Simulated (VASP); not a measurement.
# Ba3NbFe3Si2O14 (P321) in VASP: single point with PBEsol+U

Aim: the single point of Ba3NbFe3Si2O14 with PBEsol+U.

Everything below comes from runs of VASP 6.6.1. Logs are shortened: lines on timing, memory, paths and dates and some standing lists are left out, and cuts for length are marked.

## Step 1: The cell of the first run

It takes space group P321 (No. 150, trigonal). The conventional cell has a = 8.539 Å, b = 8.539 Å, c = 5.223 Å, α = 90.00°, β = 90.00°, γ = 120.00°. Within 4.5 Å of Ba (site symmetry 2) lie 18 O at 2.64 to 4.43 Å and 4 Si at 3.55 to 3.74 Å and 1 Nb at 3.68 Å and 6 Fe at 3.77 to 4.13 Å and 4 Ba at 4.39 Å. Nb (site symmetry 32) has 6 O at 1.99 Å within 2.6 Å. Fe (site symmetry 2) has 4 O at 1.87 to 1.91 Å within 2.5 Å. Within 2.1 Å of Si (site symmetry 3) lie 4 O at 1.61 to 1.66 Å. Within 2.2 Å of O (site symmetry 1) lie 1 Si at 1.66 Å and 1 Fe at 1.91 Å. O (site symmetry 1) has 1 Fe at 1.87 Å and 1 Nb at 1.99 Å within 2.5 Å. O (site symmetry 3) has 1 Si at 1.61 Å within 2.1 Å.

## Step 2: Single point, PBEsol+U, collinear spin, ferromagnetic start

INCAR

```
PREC = Accurate ; ENCUT = 600
EDIFF = 1E-6 ; ISMEAR = -1
SIGMA = 0.02 ; LREAL = False
LASPH = True ; NELM = 200
ALGO = Normal ; ISIF = 2
LWAVE = False ; LCHARG = False
ISPIN = 2 ; MAGMOM = 0 0 0 0 5 5 5 0 0 0 0 0 0 0 0 0 0 0 0 0 0 0 0
LORBIT = 11 ; LMAXMIX = 4
LDAU = True ; LDAUTYPE = 2
LDAUL = -1 -1 2 -1 -1 ; LDAUU = 0 0 4 0 0
LDAUJ = 0 0 0 0 0 ; LDAUPRINT = 1
GGA = PS ; NBANDS = 100
GGA_COMPAT = False ; KPAR = 4
```

KPOINTS

```
regular mesh
0
Gamma
  3 3 4
```

POSCAR

```
Ba3NbFe3Si2O14
1.0
    8.5389300134      0.0000000000      0.0000000000
   -4.2694650067      7.3949303127      0.0000000000
    0.0000000000      0.0000000000      5.2229954385
Ba Nb Fe Si O
3 1 3 2 14
Direct
    0.5693075689      0.5693075689      0.0000000000
    0.4306924311      0.0000000000      0.0000000000
    0.0000000000      0.4306924311      0.0000000000
    0.0000000000      0.0000000000      0.0000000000
    0.0000000000      0.7488614925      0.5000000000
    0.2511385075      0.2511385075      0.5000000000
    0.7488614925      0.0000000000      0.5000000000
    0.6666666667      0.3333333333      0.4745293666
    0.3333333333      0.6666666667      0.5254706334
    0.1753497742      0.7011102769      0.6529746892
    0.5257605027      0.8246502258      0.6529746892
    0.4742394973      0.2988897231      0.3470253108
    0.8816097344      0.7836686300      0.7756098208
    0.3333333333      0.6666666667      0.2180413742
    0.1183902656      0.9020588956      0.2243901792
    0.2988897231      0.4742394973      0.6529746892
    0.2163313700      0.0979411044      0.7756098208
    0.0979411044      0.2163313700      0.2243901792
    0.6666666667      0.3333333333      0.7819586258
    0.8246502258      0.5257605027      0.3470253108
    0.7011102769      0.1753497742      0.3470253108
    0.7836686300      0.8816097344      0.2243901792
    0.9020588956      0.1183902656      0.7756098208
```

Potentials or basis: VASP PAW PBE potentials, release 64 (Ba_sv, Nb_sv, Fe, Si, O).

Launch:

```console
> cat potpaw_PBE.64/Ba_sv/POTCAR potpaw_PBE.64/Nb_sv/POTCAR potpaw_PBE.64/Fe/POTCAR potpaw_PBE.64/Si/POTCAR potpaw_PBE.64/O/POTCAR > POTCAR
> mpirun -np 4 vasp_std > vasp.out
```

OUTCAR:

```text
PREC = Accurate
   ENCUT = 600
   EDIFF = 1E-6
   ISMEAR = -1
   LREAL = False
   LASPH = True
   NELM = 200
   ISIF = 2
   ISPIN = 2
   LORBIT = 11
   GGA = PS

 ion  position               nearest neighbor table
   1  0.569  0.569  0.000-  22 2.64  13 2.64  12 2.72  16 2.72  19 2.78  14 2.78  11 3.00  20 3.00
                             8 3.55   9 3.55   4 3.68   8 3.74   9 3.74   6 3.77   6 3.77   2 4.39
   2  0.431  0.000  0.000-  15 2.64  17 2.64  11 2.72  21 2.72  14 2.78  19 2.78  12 3.00  10 3.00
                             9 3.55   8 3.55   4 3.68   9 3.74   8 3.74   7 3.77   7 3.77   1 4.39
   3  0.000  0.431  0.000-  23 2.64  18 2.64  10 2.72  20 2.72  19 2.78  14 2.78  21 3.00  16 3.00
                             8 3.55   9 3.55   4 3.68   8 3.74   9 3.74   5 3.77   5 3.77   2 4.39
   4  0.000  0.000  0.000-  13 1.99  18 1.99  22 1.99  23 1.99  17 1.99  15 1.99   1 3.68   3 3.68
                             2 3.68
   5  0.000  0.749  0.500-  15 1.87  13 1.87  20 1.91  10 1.91   3 3.77   3 3.77
   6  0.251  0.251  0.500-  17 1.87  18 1.87  16 1.91  12 1.91   1 3.77   1 3.77
   7  0.749  0.000  0.500-  22 1.87  23 1.87  11 1.91  21 1.91   2 3.77   2 3.77
   8  0.667  0.333  0.475-  19 1.61  21 1.66  20 1.66  12 1.66   3 3.55   2 3.55   1 3.55   3 3.74
                             2 3.74   1 3.74
   9  0.333  0.667  0.525-  14 1.61  10 1.66  11 1.66  16 1.66   2 3.55   3 3.55   1 3.55   2 3.74
                             3 3.74   1 3.74
  10  0.175  0.701  0.653-   9 1.66   5 1.91   3 2.72   2 3.00
  11  0.526  0.825  0.653-   9 1.66   7 1.91   2 2.72   1 3.00
  12  0.474  0.299  0.347-   8 1.66   6 1.91   1 2.72   2 3.00
  13  0.882  0.784  0.776-   5 1.87   4 1.99   1 2.64
  14  0.333  0.667  0.218-   9 1.61   2 2.78   3 2.78   1 2.78
  15  0.118  0.902  0.224-   5 1.87   4 1.99   2 2.64
  16  0.299  0.474  0.653-   9 1.66   6 1.91   1 2.72   3 3.00
  17  0.216  0.098  0.776-   6 1.87   4 1.99   2 2.64
  18  0.098  0.216  0.224-   6 1.87   4 1.99   3 2.64
  19  0.667  0.333  0.782-   8 1.61   3 2.78   2 2.78   1 2.78
  20  0.825  0.526  0.347-   8 1.66   5 1.91   3 2.72   1 3.00
  21  0.701  0.175  0.347-   8 1.66   7 1.91   2 2.72   3 3.00
  22  0.784  0.882  0.224-   7 1.87   4 1.99   1 2.64
  23  0.902  0.118  0.776-   7 1.87   4 1.99   3 2.64

  LATTYP: Found a hexagonal cell.
 ALAT       =     8.5389300134
 C/A-ratio  =     0.6116686084

  Lattice vectors:

 A1 = (   8.5389300134,   0.0000000000,   0.0000000000)
 A2 = (  -4.2694650067,   7.3949303127,   0.0000000000)
 A3 = (   0.0000000000,   0.0000000000,   5.2229954385)

Analysis of symmetry for initial positions (statically):
=====================================================================
 Subroutine PRICEL returns:
 Original cell was already a primitive cell.

 Routine SETGRP: Setting up the symmetry group for a
 hexagonal supercell.

 Subroutine GETGRP returns: Found  6 space group operations
 (whereof  6 operations were pure point group operations)
[... 308 lines left out ...]
 E-fermi :   2.6257     XC(G=0): -10.2414

 val. band max:        2.0239946419   @ k =   0.3333   0.3333   0.5000
 cond. band min:       4.0928766518   @ k =   0.0000   0.0000   0.5000
 fundamental gap:      2.0688820099
 Fermi energy:         2.6257453244

 spin component 1

 k-point     1 :       0.0000    0.0000    0.0000
  band No.  band energies     occupation
      1     -52.5740      1.00000
      2     -28.8042      1.00000
      3     -28.8042      1.00000
      4     -28.7837      1.00000
      5     -22.7921      1.00000
      6     -22.7374      1.00000
[... 929 lines left out ...]
     90       6.2103      0.00000
     91       8.1639      0.00000
 Fermi energy:         2.6257453244

 spin component 2

 k-point     1 :       0.0000    0.0000    0.0000
  band No.  band energies     occupation
      1     -52.5116      1.00000
      2     -28.7266      1.00000
      3     -28.7266      1.00000
      4     -28.7113      1.00000
      5     -22.7849      1.00000
      6     -22.7311      1.00000
[... 929 lines left out ...]
     90       6.6938      0.00000
     91       8.3559      0.00000
 [bands above 91 left out]

------------------------ aborting loop because EDIFF is reached ----------------------------------------

  FORCE on cell =-STRESS in cart. coord.  units (eV):
  Direction    XX          YY          ZZ          XY          YZ          ZX
  --------------------------------------------------------------------------------------
  -------------------------------------------------------------------------------------
  Total       -0.0304790     -0.0304790     -0.3980143      0.0000000      0.0000000      0.0000000
  in kB       -0.1480654     -0.1480654     -1.9335353      0.0000000      0.0000000      0.0000000
  external PRESSURE =      -0.7432221 kB  Pullay stress =       0.0000000 kB

 VOLUME and BASIS-vectors are now :
 -----------------------------------------------------------------------------
  energy-cutoff  :      600.00
  volume of cell :      329.80
      direct lattice vectors                 reciprocal lattice vectors
     8.538930013  0.000000000  0.000000000     0.117110692  0.067613889  0.000000000
    -4.269465007  7.394930313  0.000000000     0.000000000  0.135227779  0.000000000
     0.000000000  0.000000000  5.222995438     0.000000000  0.000000000  0.191461013

 POSITION                                       TOTAL-FORCE (eV/Angst)
 -----------------------------------------------------------------------------------
      2.43064      4.20999      0.00000        -0.036709     -0.063582     -0.000000
      3.67765      0.00000      0.00000         0.073418      0.000000     -0.000000
     -1.83883      3.18494      0.00000        -0.036709      0.063582     -0.000000
      0.00000      0.00000      0.00000        -0.000000      0.000000     -0.000000
     -3.19724      5.53778      2.61150         0.002550     -0.004417     -0.000000
      1.07223      1.85715      2.61150         0.002550      0.004417     -0.000000
[... 15 lines left out ...]
      2.92769      6.51944      1.17199        -0.044908      0.151960      0.154951
      7.19715      0.87549      4.05101        -0.044908     -0.151960     -0.154951
 -----------------------------------------------------------------------------------
    total drift:                                0.000001      0.000002      0.000000

  FREE ENERGIE OF THE ION-ELECTRON SYSTEM (eV)
  ---------------------------------------------------
  free  energy   TOTEN  =      -179.1162963391 eV

  energy  without entropy=     -179.1162963391  energy(sigma->0) =     -179.11629634

 total charge

# of ion       s       p       d       tot
------------------------------------------
    1        1.999   5.626   0.276   7.901
    2        1.999   5.626   0.276   7.901
    3        1.999   5.626   0.276   7.901
    4        2.220   6.158   2.024  10.402
    5        0.419   0.596   5.885   6.900
    6        0.419   0.596   5.885   6.900
[... 15 lines left out ...]
   22        1.559   3.465   0.000   5.024
   23        1.559   3.465   0.000   5.024
--------------------------------------------------
tot         32.565  75.970  20.507 129.041

 magnetization (x)

# of ion       s       p       d       tot
------------------------------------------
    1        0.001   0.002   0.007   0.010
    2        0.001   0.002   0.007   0.010
    3        0.001   0.002   0.007   0.010
    4        0.005   0.010   0.076   0.091
    5        0.022   0.067   4.130   4.219
    6        0.022   0.067   4.130   4.219
[... 15 lines left out ...]
   22        0.005   0.152   0.000   0.157
   23        0.005   0.152   0.000   0.157
--------------------------------------------------
tot          0.155   1.850  12.485  14.489
```

OSZICAR:

```text
N       E                     dE             d eps       ncg     rms          rms(c)
DAV:   1     0.207749539625E+04    0.20775E+04   -0.79028E+04  4000   0.177E+03
DAV:   2     0.160684970443E+03   -0.19168E+04   -0.17771E+04  4304   0.493E+02
DAV:   3    -0.195256224935E+03   -0.35594E+03   -0.34689E+03  5200   0.225E+02
[... 11 lines left out ...]
DAV:  15    -0.179116177526E+03   -0.21294E-03   -0.72519E-04  6360   0.189E-01    0.704E-02
DAV:  16    -0.179116261398E+03   -0.83873E-04   -0.26795E-04  5824   0.148E-01    0.262E-02
DAV:  17    -0.179116280480E+03   -0.19082E-04   -0.39970E-05  5056   0.336E-02    0.182E-02
DAV:  18    -0.179116294207E+03   -0.13727E-04   -0.24531E-05  5104   0.189E-02    0.102E-02
DAV:  19    -0.179116296168E+03   -0.19611E-05   -0.30508E-06  3624   0.103E-02    0.532E-03
DAV:  20    -0.179116296339E+03   -0.17144E-06   -0.18057E-06  2952   0.584E-03
   1 F= -.17911630E+03 E0= -.17911630E+03  d E =-.326751E-14  mag=    15.0000
```

stdout:

```text
POSCAR found type information on POSCAR BaNbFeSiO
 POSCAR found :  5 types and      23 ions
 scaLAPACK will be used
 -----------------------------------------------------------------------------
|                                                                             |
|                                                                             |
|     You have a (more or less) 'large supercell' and for larger cells it     |
|     might be more efficient to use real-space projection operators.         |
|     Therefore, try LREAL= Auto in the INCAR file.                           |
|     Mind: For very accurate calculation, you might also keep the            |
|     reciprocal projection scheme (i.e. LREAL=.FALSE.).                      |
|                                                                             |
 -----------------------------------------------------------------------------

 -----------------------------------------------------------------------------
|                                                                             |
|                                                                             |
|     You enforced a specific xc type in the INCAR file but a different       |
|     I HOPE YOU KNOW WHAT YOU ARE DOING!                                     |
|                                                                             |
 -----------------------------------------------------------------------------

 LDA part: xc-table for (Slater+PW92), standard interpolation
 POSCAR, INCAR and KPOINTS ok, starting setup
 FFT: planning ... GRIDC
 FFT: planning ... GRID_SOFT
 FFT: planning ... GRID
 WAVECAR not read
 entering main loop
```

Wall time 8.9 min (4 MPI ranks of Intel Xeon Platinum 8375C at 2.90GHz (Ice Lake), shared host); peak memory 1.1 GiB.

What came out:

```yaml
Free_energy: -179.1163 eV
Pressure: -0.1 GPa
Largest_force: 0.234 eV/Å
Band_gap_on_the_k_mesh: 2.07 eV (least direct gap 2.14 eV)
Net_moment: 15.00 μB per cell
Site_moments: Ba +0.01; Nb +0.09; Fe +4.22; Si +0.02; O +0.12, +0.16, +0.00 (each value once) μB
Valence_electrons_inside_the_program's_atomic_spheres: Ba 7.90; Nb 10.40; Fe 6.90; Si 1.68; O 5.10, 5.02, 5.08 (each value once)
```

Forces in eV/Å, atoms in the order of the input:
```
Ba  -0.037 -0.064  0.000
Ba   0.073  0.000  0.000
Ba  -0.037  0.064  0.000
Nb   0.000  0.000  0.000
Fe   0.003 -0.004  0.000
Fe   0.003  0.004  0.000
Fe  -0.005  0.000  0.000
Si   0.000  0.000 -0.008
Si   0.000  0.000  0.008
O   -0.200  0.074 -0.097
O    0.163  0.136 -0.097
O   -0.200 -0.074  0.097
O    0.154  0.037 -0.155
O    0.000  0.000 -0.038
O   -0.109 -0.115  0.155
O    0.036 -0.210 -0.097
O   -0.109  0.115 -0.155
O    0.154 -0.037  0.155
O    0.000  0.000  0.038
O    0.036  0.210  0.097
O    0.163 -0.136  0.097
O   -0.045  0.152  0.155
O   -0.045 -0.152 -0.155
```

Stress tensor (GPa, compression positive):
```
-0.01  0.00  0.00
 0.00 -0.01  0.00
 0.00  0.00 -0.19
```

Eigenvalues of the final occupation matrices:
```tsv
site	spin	trace	eigenvalues
site 5 d	1	5.02	0.98 0.99 1.01 1.02 1.03
site 5 d	2	0.89	0.10 0.11 0.19 0.22 0.26
site 6 d	1	5.02	0.98 0.99 1.01 1.02 1.03
site 6 d	2	0.89	0.10 0.11 0.19 0.22 0.26
site 7 d	1	5.02	0.98 0.99 1.01 1.02 1.03
site 7 d	2	0.89	0.10 0.11 0.19 0.22 0.26
```

Caveat: the PAW data sets were made with another functional, which shifts forces and pressure a little; spin-orbit coupling is left out, which moves the levels of the heavy elements; the run started ferromagnetic, and an antiferromagnetic order may lie lower in energy. The state reached can hang on the start; a lower one may exist.
